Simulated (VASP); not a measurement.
Al15NiN16 (a cell with a defect): single point with PBEsol+U

Crystal: Al15NiN16 (a cell with a defect).

```
Ni Al N
1.0
     6.22000    0.00000    0.00000
    -3.11000    5.38668    0.00000
     0.00000    0.00000    9.96000
Ni Al N
1 15 16
Direct
  0.33333 0.16667 0.00000
  0.33333 0.16667 0.50000
  0.33333 0.66667 0.00000
  0.33333 0.66667 0.50000
  0.83333 0.16667 0.00000
  0.83333 0.16667 0.50000
  0.83333 0.66667 0.00000
  0.83333 0.66667 0.50000
  0.16667 0.33333 0.25000
  0.16667 0.33333 0.75000
  0.16667 0.83333 0.25000
  0.16667 0.83333 0.75000
  0.66667 0.33333 0.25000
  0.66667 0.33333 0.75000
  0.66667 0.83333 0.25000
  0.66667 0.83333 0.75000
  0.33333 0.16667 0.19100
  0.33333 0.16667 0.69100
  0.33333 0.66667 0.19100
  0.33333 0.66667 0.69100
  0.83333 0.16667 0.19100
  0.83333 0.16667 0.69100
  0.83333 0.66667 0.19100
  0.83333 0.66667 0.69100
  0.16667 0.33333 0.44100
  0.16667 0.33333 0.94100
  0.16667 0.83333 0.44100
  0.16667 0.83333 0.94100
  0.66667 0.33333 0.44100
  0.66667 0.33333 0.94100
  0.66667 0.83333 0.44100
  0.66667 0.83333 0.94100
```

| Property | Result |
| --- | --- |
| Program | VASP 6.6.1 |
| Task | single point |
| Functional | PBEsol |
| Potentials or basis | VASP PAW PBE potentials, release 64 (Ni, Al, N) |
| Cutoff | 450 eV |
| k mesh | 3 × 3 × 2 |
| Occupations | gaussian, width 0.03 eV |
| Spin | no spin polarisation |
| Hubbard terms | Ni d U = 5 eV |
| Dq | 0 |
| Further INCAR settings | LREAL = Auto; ALGO = Normal; EDIFF = 1e-05 |

```json
{
  "Largest force": "0.471 eV/Å",
  "Band gap on the k mesh": "none (metal or under the smearing width)",
  "Valence electrons inside the program's atomic spheres": "Ni 9.64; Al 0.81; N 3.77, 3.84"
}
```

Forces on the atoms (eV/Å):
```
Ni   0.000  0.000 -0.064
Al   0.000  0.000  0.092
Al   0.302  0.174  0.295
Al   0.052  0.030 -0.027
Al   0.000 -0.349  0.295
Al   0.000 -0.060 -0.027
Al  -0.302  0.174  0.295
Al  -0.052  0.030 -0.027
Al  -0.165  0.095 -0.273
Al   0.137 -0.079 -0.017
Al   0.000 -0.190 -0.273
Al   0.000  0.158 -0.017
Al   0.165  0.095 -0.273
Al  -0.137 -0.079 -0.017
Al   0.000  0.000 -0.098
Al   0.000  0.000  0.114
N    0.000  0.000  0.139
N    0.000  0.000 -0.171
N   -0.031 -0.018  0.066
N    0.009  0.005 -0.049
N    0.000  0.036  0.066
N    0.000 -0.010 -0.049
N    0.031 -0.018  0.066
N   -0.009  0.005 -0.049
N    0.038 -0.022 -0.012
N   -0.406  0.234  0.042
N    0.000  0.044 -0.012
N    0.000 -0.469  0.042
N   -0.038 -0.022 -0.012
N    0.406  0.234  0.042
N    0.000  0.000  0.038
N    0.000  0.000 -0.129
```

Levels at points of the mesh, in eV from the Fermi level:
```tsv
k point	band 65	band 66	band 67	band 68	band 69	band 70
(0.00, 0.00, 0.00)	-1.60	-1.60	-0.07	0.17	0.17	2.82
(0.00, 0.00, 0.50)	-1.55	-1.55	-0.25	0.16	0.16	3.57
```

Eigenvalues of the final occupation matrices:
```csv
site,spin,trace,eigenvalues
site 1 d,1,4.28,0.69 0.81 0.81 0.98 0.98
site 1 d,2,4.28,0.69 0.81 0.81 0.98 0.98
```

It took 45 s on 8 MPI ranks on AMD EPYC 9R45 96-Core Processor (Zen 5) (shared host), peak memory 0.32 GiB a rank.

Caveat: the k mesh is coarse (spacing up to 0.39 Å⁻¹), so the values aren't converged; the PAW data sets were made with another functional, which shifts forces and pressure a little; the run has no spin polarisation; U without spin polarisation on a metal has little footing. Spin polarisation is off, so any magnetic state and its effect on volume and gap are missing.
